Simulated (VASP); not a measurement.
# TiRu3 (C2) in VASP: single point with PBE

Aim: the single point of TiRu3 with PBE.

All numbers are computed with VASP 6.6.1; they aren't measurements. Logs are shortened: lines on timing, memory, paths and dates and some standing lists are left out, and cuts for length are marked.

## (1) The cell of the first run

It takes space group C2 (No. 5, monoclinic). The conventional cell has a = 5.033 Å, b = 5.469 Å, c = 3.852 Å, α = 90.00°, β = 90.37°, γ = 90.00°. Ti (site symmetry 2) has 9 Ru at 2.25 to 2.72 Å within 3.0 Å. Within 3.1 Å of Ru (site symmetry 1) lie 8 Ru at 2.35 to 3.02 Å and 4 Ti at 2.36 to 3.01 Å. Within 3.0 Å of Ru (site symmetry 2) lie 3 Ti at 2.25 to 2.56 Å and 6 Ru at 2.35 to 2.72 Å.

## (2) Single point, PBE (strained and its atoms moved)

INCAR reads:

```
PREC = Accurate
ENCUT = 520
EDIFF = 1E-7
ISMEAR = 0
SIGMA = 0.1
LREAL = False
LASPH = True
NELM = 100
ALGO = Normal
ISIF = 2
LWAVE = False
LCHARG = False
GGA = PE
NBANDS = 35
```

KPOINTS reads:

```
regular mesh
0
Gamma
  10 10 10
```

POSCAR reads:

```
TiRu3
1.0
    3.8523665779     -0.0085296806     -0.0085296806
   -0.0085296806      3.7129584038     -0.1543833600
   -0.0085296806     -0.1543833600      3.7129584038
Ti Ru
1 3
Direct
    0.0000000000     -0.0442038724      0.0442038724
    0.4354030206      0.5109357659      0.0115755997
    0.5645969794     -0.0115755997      0.4890642341
    0.0000000000      0.5448437063      0.4551562937
```

Potentials or basis: VASP PAW PBE potentials, release 64 (Ti_sv, Ru_pv).

On the command line:

```bash
> cat potpaw_PBE.64/Ti_sv/POTCAR potpaw_PBE.64/Ru_pv/POTCAR > POTCAR
> mpirun -np 1 vasp_std > vasp.out
```

OUTCAR:

```text
PREC = Accurate
   ENCUT = 520
   EDIFF = 1E-7
   ISMEAR = 0
   LREAL = False
   LASPH = True
   NELM = 100
   ISIF = 2
   GGA = PE

 ion  position               nearest neighbor table
   1  0.000  0.956  0.044-   4 2.25   3 2.36   2 2.36   4 2.56   4 2.56   3 2.66   2 2.66   3 2.72
                             2 2.72   2 3.01   3 3.01
   2  0.435  0.511  0.012-   4 2.35   1 2.36   3 2.45   1 2.66   4 2.67   3 2.68   4 2.72   1 2.72
                             3 2.78   3 2.78   1 3.01   4 3.02
   3  0.565  0.988  0.489-   4 2.35   1 2.36   2 2.45   1 2.66   4 2.67   2 2.68   4 2.72   1 2.72
                             2 2.78   2 2.78   1 3.01   4 3.02
   4  0.000  0.545  0.455-   1 2.25   2 2.35   3 2.35   1 2.56   1 2.56   2 2.67   3 2.67   3 2.72
                             2 2.72   2 3.02   3 3.02

  LATTYP: Found a base centered monoclinic cell.
 ALAT       =     5.0326140033
 B/A-ratio  =     1.0867607110
 C/A-ratio  =     0.7654839933
 COS(beta)  =    -0.0065209790

  Lattice vectors:

 A1 = (  -0.0085296806,   3.7129584038,  -0.1543833600)
 A2 = (  -0.0085296806,  -0.1543833600,   3.7129584038)
 A3 = (   3.8523665779,  -0.0085296806,  -0.0085296806)

Analysis of symmetry for initial positions (statically):
=====================================================================
 Subroutine PRICEL returns:
 Original cell was already a primitive cell.

 Routine SETGRP: Setting up the symmetry group for a
 base centered monoclinic supercell.

 Subroutine GETGRP returns: Found  2 space group operations
 (whereof  2 operations were pure point group operations)
 out of a pool of  4 trial point group operations.

The static configuration has the point symmetry C_2 .

Analysis of symmetry for dynamics (positions and initial velocities):
=====================================================================
 Subroutine PRICEL returns:
 Original cell was already a primitive cell.

 Routine SETGRP: Setting up the symmetry group for a
 base centered monoclinic supercell.

 Subroutine GETGRP returns: Found  2 space group operations
 (whereof  2 operations were pure point group operations)
 out of a pool of  4 trial point group operations.

The dynamic configuration has the point symmetry C_2 .

 Subroutine INISYM returns: Found  2 space group operations
 (whereof  2 operations are pure point group operations),
 and found     1 'primitive' translations

----------------------------------------------------------------------------------------

                                     Primitive cell

  volume of cell :      53.0166

  direct lattice vectors                    reciprocal lattice vectors
     3.852366578 -0.008529681 -0.008529681     0.259583452  0.000622205  0.000622205
    -0.008529681  3.712958404 -0.154383360     0.000622205  0.269794942  0.011219398
    -0.008529681 -0.154383360  3.712958404     0.000622205  0.011219398  0.269794942

  length of vectors
     3.852385464  3.716176407  3.716176407     0.259584943  0.270028836  0.270028836

  position of ions in fractional coordinates (direct lattice)
     0.000000000  0.955796128  0.044203872
     0.435403021  0.510935766  0.011575600
     0.564596979  0.988424400  0.489064234
     0.000000000  0.544843706  0.455156294

  ion indices of the primitive-cell ions
   primitive index   ion index
                 1           1
                 2           2
                 3           3
                 4           4

----------------------------------------------------------------------------------------

 KPOINTS: regular mesh

Automatic generation of k-mesh.
 Grid dimensions read from file:
 generate k-points for:   10   10   10

 Generating k-lattice:

  Cartesian coordinates                     Fractional coordinates (reciprocal lattice)
     0.025958345  0.000062221  0.000062221     0.100000000  0.000000000  0.000000000
     0.000062221  0.026979494  0.001121940     0.000000000  0.100000000  0.000000000
     0.000062221  0.001121940  0.026979494     0.000000000  0.000000000  0.100000000

  Length of vectors
     0.025958494  0.027002884  0.027002884

  Shift w.r.t. Gamma in fractional coordinates (k-lattice)
     0.000000000  0.000000000  0.000000000

 Subroutine IBZKPT returns following result:
 ===========================================

 Found    282 irreducible k-points:

 Following reciprocal coordinates:
            Coordinates               Weight
  0.000000  0.000000  0.000000      1.000000
  0.100000 -0.000000 -0.000000      2.000000
  0.200000 -0.000000 -0.000000      2.000000
  0.300000 -0.000000  0.000000      2.000000
  0.400000 -0.000000 -0.000000      2.000000
  0.500000 -0.000000 -0.000000      1.000000
[... 16 lines left out ...]
 -0.400000  0.200000 -0.000000      4.000000
 -0.300000  0.200000  0.000000      4.000000
 [... further k-points ...]
   k-points           NKPTS =    282   k-points in BZ     NKDIM =    282   number of bands    NBANDS=     35
   number of dos      NEDOS =    301   number of ions     NIONS =      4
   total plane-waves  NPLWV =  23520
   dimension x,y,z NGX =    30 NGY =   28 NGZ =   28
   dimension x,y,z NGXF=    60 NGYF=   56 NGZF=   56
   ions per type =               1   3
   NGX,Y,Z   is equivalent  to a cutoff of  12.95, 12.53, 12.53 a.u.
   NGXF,Y,Z  is equivalent  to a cutoff of  25.89, 25.05, 25.05 a.u.
 SYSTEM =  unknown system
   PREC   = accura    normal or accurate (medium, high low for compatibility)
   ISTART =      0    job   : 0-new  1-cont  2-samecut
   ICHARG =      2    charge: 1-file 2-atom 10-const
   ISPIN  =      1    spin polarized calculation?
   LNONCOLLINEAR =      F non collinear calculations
   LSORBIT =      F    spin-orbit coupling
   LASPH  =      T    aspherical Exc in radial PAW
   ENCUT  =  520.0 eV  38.22 Ry    6.18 a.u.   7.16  6.91  6.91*2*pi/ulx,y,z
   NELM   =    100;   NELMIN=  2; NELMDL= -5     # of ELM steps
   EDIFF  = 0.1E-06   stopping-criterion for ELM
   LREAL  =      F    real-space projection
   EDIFFG = 0.1E-05   stopping-criterion for IOM
   NSW    =      0    number of steps for IOM
   IBRION =     -1    ionic relax: 0-MD 1-quasi-New 2-CG
   NFREE  =      0    steps in history (QN), initial steepest desc. (CG)
   ISIF   =      2    stress and relaxation
   ISYM   =      2    0-nonsym 1-usesym 2-fastsym
   POTIM  = 0.5000    time-step for ionic-motion
   TEBEG  =    0.0;   TEEND  =   0.0 temperature during run
   PSTRESS=    0.0 pullay stress
   NELECT =      54.0000    total number of electrons
   NUPDOWN=      -1.0000    fix difference up-down
   EMIN   =  10.00;   EMAX   =-10.00  energy-range for DOS
   EFERMI =   0.00;   METHOD = LEGACY
   ISMEAR =     0;   SIGMA  =   0.10  broadening in eV -4-tet -1-fermi 0-gaus
   EFERMI_NEDOS =   21; number of points for ismear=-14 and -15
   IALGO  =     38    algorithm
   IMIX   =      4    mixing-type and parameters
     AMIX     =   0.40;   BMIX     =  1.00
     AMIX_MAG =   1.60;   BMIX_MAG =  1.00
  volume/ion in A,a.u.               =      13.25        89.44
  Fermi-wavevector in a.u.,A,eV,Ry     =   1.647159  3.112679 36.914413  2.713133
  Thomas-Fermi vector in A             =   2.736665
   LORBIT       =      0    0 simple, 1 ext, 2 COOP (PROOUT), +10 PAW based schemes
   GGA     = PE    functional components
   LHFCALC =     F    Hartree Fock is set to
   AEXX    =    0.0000 exact exchange contribution
   IVDW    =     0    specifies the selected vdW correction
   LEPSILON=     F    determine dielectric tensor
   LRPA    =     F    only Hartree local field effects (RPA)
 non-spin polarized calculation
 Gauss-broadening in eV      SIGMA  =   0.10
  energy-cutoff  :      520.00
  volume of cell :       53.02
 maximum number of plane-waves:      1460
 NGX is ok and might be reduce to    30
   NGX = 15   NGY = 13   NGZ = 13

 number of electron      54.0000031 magnetization

 Free energy of the ion-electron system (eV)
  ---------------------------------------------------
  ext. energy  EPLUGINS =         0.00000000
  ---------------------------------------------------
  free energy    TOTEN  =       -33.97250947 eV

  energy without entropy =      -33.95209270  energy(sigma->0) =      -33.96230109

 E-fermi :  12.6337     XC(G=0): -13.8081

 val. band max:       12.6325884982   @ k =   0.1000   0.5000   0.0000
 cond. band min:      12.6349314373   @ k =  -0.0000   0.5000   0.3000
 fundamental gap:      0.0023429391
 Fermi energy:        12.6337342751

 k-point     1 :       0.0000    0.0000    0.0000
  band No.  band energies     occupation
      1     -43.6786      2.00000
      2     -30.7036      2.00000
      3     -30.6393      2.00000
      4     -30.2687      2.00000
      5     -30.0715      2.00000
      6     -29.8465      2.00000
[... 27 lines left out ...]
     34      16.8492      0.00000
     35      17.7867      0.00000

 k-point     2 :       0.1000   -0.0000   -0.0000
  band No.  band energies     occupation
      1     -43.6788      2.00000
      2     -30.7055      2.00000
      3     -30.6180      2.00000
      4     -30.2590      2.00000
      5     -30.0807      2.00000
      6     -29.8517      2.00000
[... 27 lines left out ...]
     34      16.6620      0.00000
     35      17.3759      0.00000

 k-point     3 :       0.2000   -0.0000   -0.0000
  band No.  band energies     occupation
      1     -43.6794      2.00000
      2     -30.7028      2.00000
      3     -30.5664      2.00000
      4     -30.2329      2.00000
      5     -30.1046      2.00000
      6     -29.8663      2.00000
[... 27 lines left out ...]
     34      16.6770      0.00000
     35      16.7568      0.00000

 k-point     4 :       0.3000   -0.0000    0.0000
  band No.  band energies     occupation
      1     -43.6801      2.00000
      2     -30.6931      2.00000
      3     -30.4989      2.00000
      4     -30.2123      2.00000
      5     -30.1194      2.00000
      6     -29.8915      2.00000
[... 27 lines left out ...]
     34      16.2207      0.00000
     35      16.8580      0.00000

 k-point     5 :       0.4000   -0.0000   -0.0000
  band No.  band energies     occupation
      1     -43.6807      2.00000
      2     -30.6824      2.00000
      3     -30.4290      2.00000
      4     -30.2404      2.00000
      5     -30.0789      2.00000
      6     -29.9373      2.00000
[... 638 lines left out ...]
 k-point    22 :       0.5000    0.2000    0.0000
  band No.  band energies     occupation
      1     -43.6815      2.00000
      2     -30.6771      2.00000
      3     -30.4289      2.00000
      4     -30.2894      2.00000
      5     -30.0670      2.00000
      6     -29.9415      2.00000
[... 27 lines left out ...]
     34      15.9958      0.00000
     35      16.6290      0.00000

 k-point    23 :      -0.4000    0.2000   -0.0000
  band No.  band energies     occupation
      1     -43.6813      2.00000
      2     -30.6828      2.00000
      3     -30.4384      2.00000
      4     -30.2740      2.00000
      5     -30.1035      2.00000
      6     -29.8918      2.00000
[... 27 lines left out ...]
     34      16.2113      0.00000
     35      16.6397      0.00000

 k-point    24 :      -0.3000    0.2000    0.0000
  band No.  band energies     occupation
      1     -43.6809      2.00000
      2     -30.6941      2.00000
      3     -30.4681      2.00000
      4     -30.2674      2.00000
      5     -30.1034      2.00000
      6     -29.8761      2.00000
[... 27 lines left out ...]
     34      16.5436      0.00000
     35      16.9360      0.00000

 [... further k-points ...]
[... 5 lines left out ...]
  --------------------------------------------------------------------------------------
  -------------------------------------------------------------------------------------
  Total       13.3143904     14.8614488     14.8614488     -3.5884459      1.9830424     -3.5884459
  in kB      402.3649951    449.1175785    449.1175785   -108.4439454     59.9281535   -108.4439458
  external PRESSURE =     433.5333840 kB  Pullay stress =       0.0000000 kB

 VOLUME and BASIS-vectors are now :
 -----------------------------------------------------------------------------
  energy-cutoff  :      520.00
  volume of cell :       53.02
      direct lattice vectors                 reciprocal lattice vectors
     3.852366578 -0.008529681 -0.008529681     0.259583452  0.000622205  0.000622205
    -0.008529681  3.712958404 -0.154383360     0.000622205  0.269794942  0.011219398
    -0.008529681 -0.154383360  3.712958404     0.000622205  0.011219398  0.269794942

 POSITION                                       TOTAL-FORCE (eV/Angst)
 -----------------------------------------------------------------------------------
     -0.00853      3.54201      0.01657         0.000000      3.109379     -3.109379
      1.67288      1.89158     -0.03961         3.424879     -2.452057     -3.105332
      2.16243      3.58966      1.65846        -3.424879      3.105332      2.452057
     -0.00853      1.95271      1.60586         0.000000     -3.762654      3.762654
 -----------------------------------------------------------------------------------
    total drift:                                0.000000     -0.000003      0.000004

  FREE ENERGIE OF THE ION-ELECTRON SYSTEM (eV)
  ---------------------------------------------------
  free  energy   TOTEN  =       -33.9725094727 eV

  energy  without entropy=      -33.9520927022  energy(sigma->0) =      -33.96230109
```

Run time: 6 min. Hardware: 1 thread of Intel Xeon Platinum 8488C (Sapphire Rapids), shared host; peak memory 0.5 GiB.

Results:

- Free energy: -33.9725 eV
- Pressure: 43.4 GPa
- Largest force: 5.321 eV/Å
- Band gap on the k mesh: zero (band 27 reaches 14.47 eV, above the bottom of band 28 at 12.04 eV)

Forces on the atoms (eV/Å):
```
Ti   0.000  3.109 -3.109
Ru   3.425 -2.452 -3.105
Ru  -3.425  3.105  2.452
Ru   0.000 -3.763  3.763
```

Stress tensor (GPa, compression positive):
```
 40.24 -10.84 -10.84
-10.84  44.91   5.99
-10.84   5.99  44.91
```

Caveat: the cell differs from its parent crystal (strained and its atoms moved); forces of over 1 eV/Å act on the atoms, so gaps and moduli don't describe the material at rest.
